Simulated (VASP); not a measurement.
# NbRu (P4/mmm) in VASP: a series of runs, part 2 of 2

VASP 6.6.1. The steps go on from the part before.

### 4 Single point, r2SCAN (strain +0.000 along x and y, +0.050 along z)

The input, POSCAR:

```
NbRu
1.0
    3.1840000000      0.0000000000      0.0000000000
    0.0000000000      3.1840000000      0.0000000000
    0.0000000000      0.0000000000      3.3432000000
Nb Ru
1 1
Direct
    0.0000000000      0.0000000000      0.0000000000
    0.5000000000      0.5000000000      0.5000000000
```

The input, INCAR.step1:

```
PREC = Accurate ; ENCUT = 520
ISMEAR = 0 ; SIGMA = 0.15
LREAL = F ; LASPH = T
NELM = 100 ; NBANDS = 20
GGA = PE ; ALGO = Normal
EDIFF = 1E-4 ; LWAVE = T
LCHARG = F
```

The input, INCAR.step2:

```
PREC = Accurate ; ENCUT = 520
EDIFF = 1E-6 ; ISMEAR = 0
SIGMA = 0.15 ; LREAL = F
LASPH = T ; NELM = 100
ALGO = Normal ; ISIF = 2
LWAVE = F ; LCHARG = T
METAGGA = R2SCAN ; LMIXTAU = T
LELF = T ; LVHAR = T
NBANDS = 20 ; ISTART = 1
```

The input, KPOINTS:

```
regular mesh
0
Gamma
  16 16 16
```

Potentials or basis: VASP PAW PBE potentials, release 64 (Nb_sv, Ru_pv).

Started as:

```console
$ cat potpaw_PBE.64/Nb_sv/POTCAR potpaw_PBE.64/Ru_pv/POTCAR > POTCAR
$ cp INCAR.step1 INCAR
$ mpirun -np 1 vasp_std > vasp.out
$ cp INCAR.step2 INCAR
$ mpirun -np 1 vasp_std > vasp.out
```

OUTCAR:

```text
PREC = Accurate
   ENCUT = 520
   EDIFF = 1E-6
   ISMEAR = 0
   LREAL = F
   LASPH = T
   NELM = 100
   ISIF = 2
   METAGGA = R2SCAN
   ISTART = 1

 ion  position               nearest neighbor table
   1  0.000  0.000  0.000-   2 2.80   2 2.80   2 2.80   2 2.80   2 2.80   2 2.80   2 2.80   2 2.80

   2  0.500  0.500  0.500-   1 2.80   1 2.80   1 2.80   1 2.80   1 2.80   1 2.80   1 2.80   1 2.80

  LATTYP: Found a simple tetragonal cell.
 ALAT       =     3.1840000000
 C/A-ratio  =     1.0500000000

  Lattice vectors:

 A1 = (   3.1840000000,   0.0000000000,   0.0000000000)
 A2 = (   0.0000000000,   3.1840000000,   0.0000000000)
 A3 = (   0.0000000000,   0.0000000000,   3.3432000000)

Analysis of symmetry for initial positions (statically):
=====================================================================
 Subroutine PRICEL returns:
 Original cell was already a primitive cell.

 Routine SETGRP: Setting up the symmetry group for a
 simple tetragonal supercell.

 Subroutine GETGRP returns: Found 16 space group operations
 (whereof 16 operations were pure point group operations)
 out of a pool of 16 trial point group operations.

The static configuration has the point symmetry D_4h.

Analysis of symmetry for dynamics (positions and initial velocities):
=====================================================================
 Subroutine PRICEL returns:
 Original cell was already a primitive cell.

 Routine SETGRP: Setting up the symmetry group for a
 simple tetragonal supercell.

 Subroutine GETGRP returns: Found 16 space group operations
 (whereof 16 operations were pure point group operations)
 out of a pool of 16 trial point group operations.

The dynamic configuration has the point symmetry D_4h.

[... 103 lines left out ...]
   NFREE  =      0    steps in history (QN), initial steepest desc. (CG)
   ISIF   =      2    stress and relaxation
   ISYM   =      2    0-nonsym 1-usesym 2-fastsym
   POTIM  = 0.5000    time-step for ionic-motion
   TEBEG  =    0.0;   TEEND  =   0.0 temperature during run
   PSTRESS=    0.0 pullay stress
   NELECT =      27.0000    total number of electrons
   NUPDOWN=      -1.0000    fix difference up-down
   EMIN   =  10.00;   EMAX   =-10.00  energy-range for DOS
   EFERMI =   0.00;   METHOD = LEGACY
   ISMEAR =     0;   SIGMA  =   0.15  broadening in eV -4-tet -1-fermi 0-gaus
   EFERMI_NEDOS =   21; number of points for ismear=-14 and -15
   IALGO  =     38    algorithm
   IMIX   =      4    mixing-type and parameters
     AMIX     =   0.40;   BMIX     =  1.00
     AMIX_MAG =   1.60;   BMIX_MAG =  1.00
  volume/ion in A,a.u.               =      16.95       114.36
  Fermi-wavevector in a.u.,A,eV,Ry     =   1.517609  2.867865 31.336087  2.303137
  Thomas-Fermi vector in A             =   2.626841
   LORBIT       =      0    0 simple, 1 ext, 2 COOP (PROOUT), +10 PAW based schemes
   METAGGA = R2SCAN    functional components
   LHFCALC =     F    Hartree Fock is set to
   AEXX    =    0.0000 exact exchange contribution
   IVDW    =     0    specifies the selected vdW correction
   LEPSILON=     F    determine dielectric tensor
   LRPA    =     F    only Hartree local field effects (RPA)
 non-spin polarized calculation
 Gauss-broadening in eV      SIGMA  =   0.15
  energy-cutoff  :      520.00
  volume of cell :       33.89
 maximum number of plane-waves:       932
 NGX is ok and might be reduce to    24
   NGX = 11   NGY = 11   NGZ = 13

 number of electron      26.9999998 magnetization

 Free energy of the ion-electron system (eV)
  ---------------------------------------------------
  ext. energy  EPLUGINS =         0.00000000
  ---------------------------------------------------
  free energy    TOTEN  =       -50.61456894 eV

  energy without entropy =      -50.58338553  energy(sigma->0) =      -50.59897723

 E-fermi :  11.5280     XC(G=0): -13.9638

 val. band max:       11.5253976298   @ k =   0.5000   0.0625   0.0000
 cond. band min:      11.5283698357   @ k =   0.4375   0.0000   0.2500
 fundamental gap:      0.0029722059
 Fermi energy:        11.5280426197

 k-point     1 :       0.0000    0.0000    0.0000
  band No.  band energies     occupation
      1     -46.0581      2.00000
      2     -32.8557      2.00000
      3     -32.8557      2.00000
      4     -32.8430      2.00000
      5     -21.2321      2.00000
      6     -21.1703      2.00000
[... 541 lines left out ...]
     19      15.9078      0.00000
     20      20.0578      0.00000

 [... further k-points ...]
[... 5 lines left out ...]
  --------------------------------------------------------------------------------------
  -------------------------------------------------------------------------------------
  Total       -3.5907432     -3.5907432     -2.4115096      0.0000000      0.0000000      0.0000000
  in kB     -169.7408821   -169.7408821   -113.9963927      0.0000000      0.0000000      0.0000000
  external PRESSURE =    -151.1593856 kB  Pullay stress =       0.0000000 kB

 VOLUME and BASIS-vectors are now :
 -----------------------------------------------------------------------------
  energy-cutoff  :      520.00
  volume of cell :       33.89
      direct lattice vectors                 reciprocal lattice vectors
     3.184000000  0.000000000  0.000000000     0.314070352  0.000000000  0.000000000
     0.000000000  3.184000000  0.000000000     0.000000000  0.314070352  0.000000000
     0.000000000  0.000000000  3.343200000     0.000000000  0.000000000  0.299114621

 POSITION                                       TOTAL-FORCE (eV/Angst)
 -----------------------------------------------------------------------------------
      0.00000      0.00000      0.00000         0.000000      0.000000      0.000000
      1.59200      1.59200      1.67160         0.000000      0.000000      0.000000
 -----------------------------------------------------------------------------------
    total drift:                                0.000000      0.000000     -0.000000

  FREE ENERGIE OF THE ION-ELECTRON SYSTEM (eV)
  ---------------------------------------------------
  free  energy   TOTEN  =       -50.6145689375 eV

  energy  without entropy=      -50.5833855317  energy(sigma->0) =      -50.59897723
```

OUTCAR.step1:

```text
PREC = Accurate
   ENCUT = 520
   ISMEAR = 0
   LREAL = F
   LASPH = T
[... 775 lines left out ...]
 -----------------------------------------------------------------------------------
      0.00000      0.00000      0.00000         0.000000      0.000000      0.000000
      1.59200      1.59200      1.67160         0.000000      0.000000      0.000000
 -----------------------------------------------------------------------------------
    total drift:                                0.000000      0.000000     -0.000000

  FREE ENERGIE OF THE ION-ELECTRON SYSTEM (eV)
  ---------------------------------------------------
  free  energy   TOTEN  =       -19.7481567062 eV

  energy  without entropy=      -19.7140758626  energy(sigma->0) =      -19.73111628
```

OSZICAR.step1:

```text
N       E                     dE             d eps       ncg     rms          rms(c)
DAV:   1     0.292357780769E+03    0.29236E+03   -0.15803E+04 16216   0.141E+03
DAV:   2    -0.101918162565E+02   -0.30255E+03   -0.29623E+03 17740   0.498E+02
DAV:   3    -0.205575792030E+02   -0.10366E+02   -0.99712E+01 25204   0.846E+01
DAV:   4    -0.210049135825E+02   -0.44733E+00   -0.44335E+00 22184   0.136E+01
DAV:   5    -0.210212751392E+02   -0.16362E-01   -0.16353E-01 24948   0.241E+00    0.105E+01
DAV:   6    -0.198932933951E+02    0.11280E+01   -0.23064E+00 23312   0.142E+01    0.411E+00
DAV:   7    -0.199644617495E+02   -0.71168E-01   -0.23914E+00 17916   0.932E+00    0.373E+00
DAV:   8    -0.197461934935E+02    0.21827E+00   -0.11252E+00 24552   0.607E+00    0.117E+00
DAV:   9    -0.197481072667E+02   -0.19138E-02   -0.39190E-02 18964   0.173E+00    0.704E-02
DAV:  10    -0.197481503654E+02   -0.43099E-04   -0.18240E-03 27720   0.311E-01    0.371E-02
DAV:  11    -0.197481567062E+02   -0.63408E-05   -0.28036E-05 12576   0.508E-02
   1 F= -.19748157E+02 E0= -.19731116E+02  d E =-.340808E-01
```

It took 13 min on 1 thread of Oxide Virtual Turin-like, shared host; peak memory 0.33 GiB.

What came out:

```yaml
Free_energy: -50.6146 eV
Pressure: -15.1 GPa
```

Stress tensor (GPa, compression positive):
```
-16.97   0.00   0.00
  0.00 -16.97   0.00
  0.00   0.00 -11.40
```

Levels at points of the mesh, in eV from the Fermi level:
| k point | band 9 | band 10 | band 11 | band 12 | band 13 | band 14 | band 15 | band 16 | band 17 | band 18 |
| --- | --- | --- | --- | --- | --- | --- | --- | --- | --- | --- |
| (0.00, 0.00, 0.00) | -5.51 | -5.44 | -2.35 | -2.35 | -1.98 | 0.58 | 1.19 | 3.24 | 3.29 | 3.29 |
| (0.50, 0.00, 0.00) | -4.07 | -3.48 | -2.42 | -2.18 | -2.07 | -1.35 | -0.55 | -0.03 | 1.24 | 1.65 |
| (0.50, 0.50, 0.00) | -5.51 | -4.15 | -4.15 | 0.00 | 0.52 | 1.10 | 1.10 | 1.79 | 3.39 | 3.60 |
| (0.00, 0.00, 0.50) | -4.32 | -3.63 | -2.32 | -2.07 | -2.07 | -1.21 | 0.06 | 0.06 | 0.49 | 1.93 |
| (0.50, 0.00, 0.50) | -5.46 | -3.68 | -3.64 | -0.44 | 0.19 | 0.70 | 0.79 | 1.05 | 3.12 | 3.50 |
| (0.50, 0.50, 0.50) | -3.44 | -3.44 | -2.97 | -2.75 | -2.75 | -0.22 | 0.05 | 3.13 | 3.49 | 7.17 |

Caveat: the cell differs from its parent crystal (strain +0.000 along x and y, +0.050 along z); the PAW data sets were made with another functional, which shifts forces and pressure a little.

### 5 Summary

```tsv
cell	gap on the mesh (eV)	pressure (GPa)
a = 3.343, b = 3.343, c = 3.104 Å, 2 atoms	none	-19.0
a = 3.343, b = 3.343, c = 3.264 Å, 2 atoms	none	-26.2
a = 3.184, b = 3.184, c = 3.343 Å, 2 atoms	none	-15.1
```

Alike in all rows: task single point; level r2SCAN; potentials or basis VASP PAW PBE potentials, release 64 (Nb_sv, Ru_pv); no spin polarisation; k mesh 16 × 16 × 16; cutoff (eV) 520; smearing gaussian 0.15 eV.

Caveats: the PAW data sets were made with another functional, which shifts forces and pressure a little.

Total energies depend on the potentials used, so only differences within one code and one set of settings carry meaning.
